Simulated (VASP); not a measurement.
The cell holds one Ta (bcc) (100) slab, with vacuum along c, ions free to move until forces fall under 0.03 eV/Å, no reconstruction beyond this cell, dipole correction on.

Here is the system:

```xyz
10
Lattice="3.3196 0.0000 0.0000 0.0000 3.3196 0.0000 0.0000 0.0000 31.6874" Properties=species:S:1:pos:R:3 pbc="T T T"
Ta     1.6598     0.0000     8.5811
Ta     3.3196     1.6598    10.0176
Ta     1.6598     3.3196    11.6694
Ta     3.3196     1.6598    13.3711
Ta     1.6598     3.3196    15.0089
Ta     0.0000     1.6598    16.6785
Ta     1.6598     0.0000    18.3163
Ta     0.0000     1.6598    20.0180
Ta     1.6598     3.3196    21.6698
Ta     3.3196     1.6598    23.1063
```

Level of theory: PBE GGA, VASP's PBE PAW potentials (set 64) (plane waves; VASP). Numerical set-up: 400 eV cut-off, 8×8×1 Γ-centred mesh, first-order Methfessel-Paxton smearing of 0.10 eV, potentials Ta_pv.

Slab and bulk use different k-meshes, so the surface energy is good to a few per cent at best. Unless said otherwise, spin-orbit coupling is left out, though it shifts the bands of the heavy elements here.

### Question
Predict its surface energy, work function, band gap (on the k-mesh).

### Answer

```json
{
  "surface_energy": "2.51 J/m^2",
  "work_function": "3.79 eV",
  "band gap (on the k-mesh)": "none (metal, semimetal or under 0.01 eV)"
}
```

Measured: work function 4.10 eV (computed value off by -0.31 eV), as given by Richard Tran et al., Surface Science (2019), arXiv:1902.07811.

The cell is a thin slab with vacuum, built from Ta (bcc): (100) face.
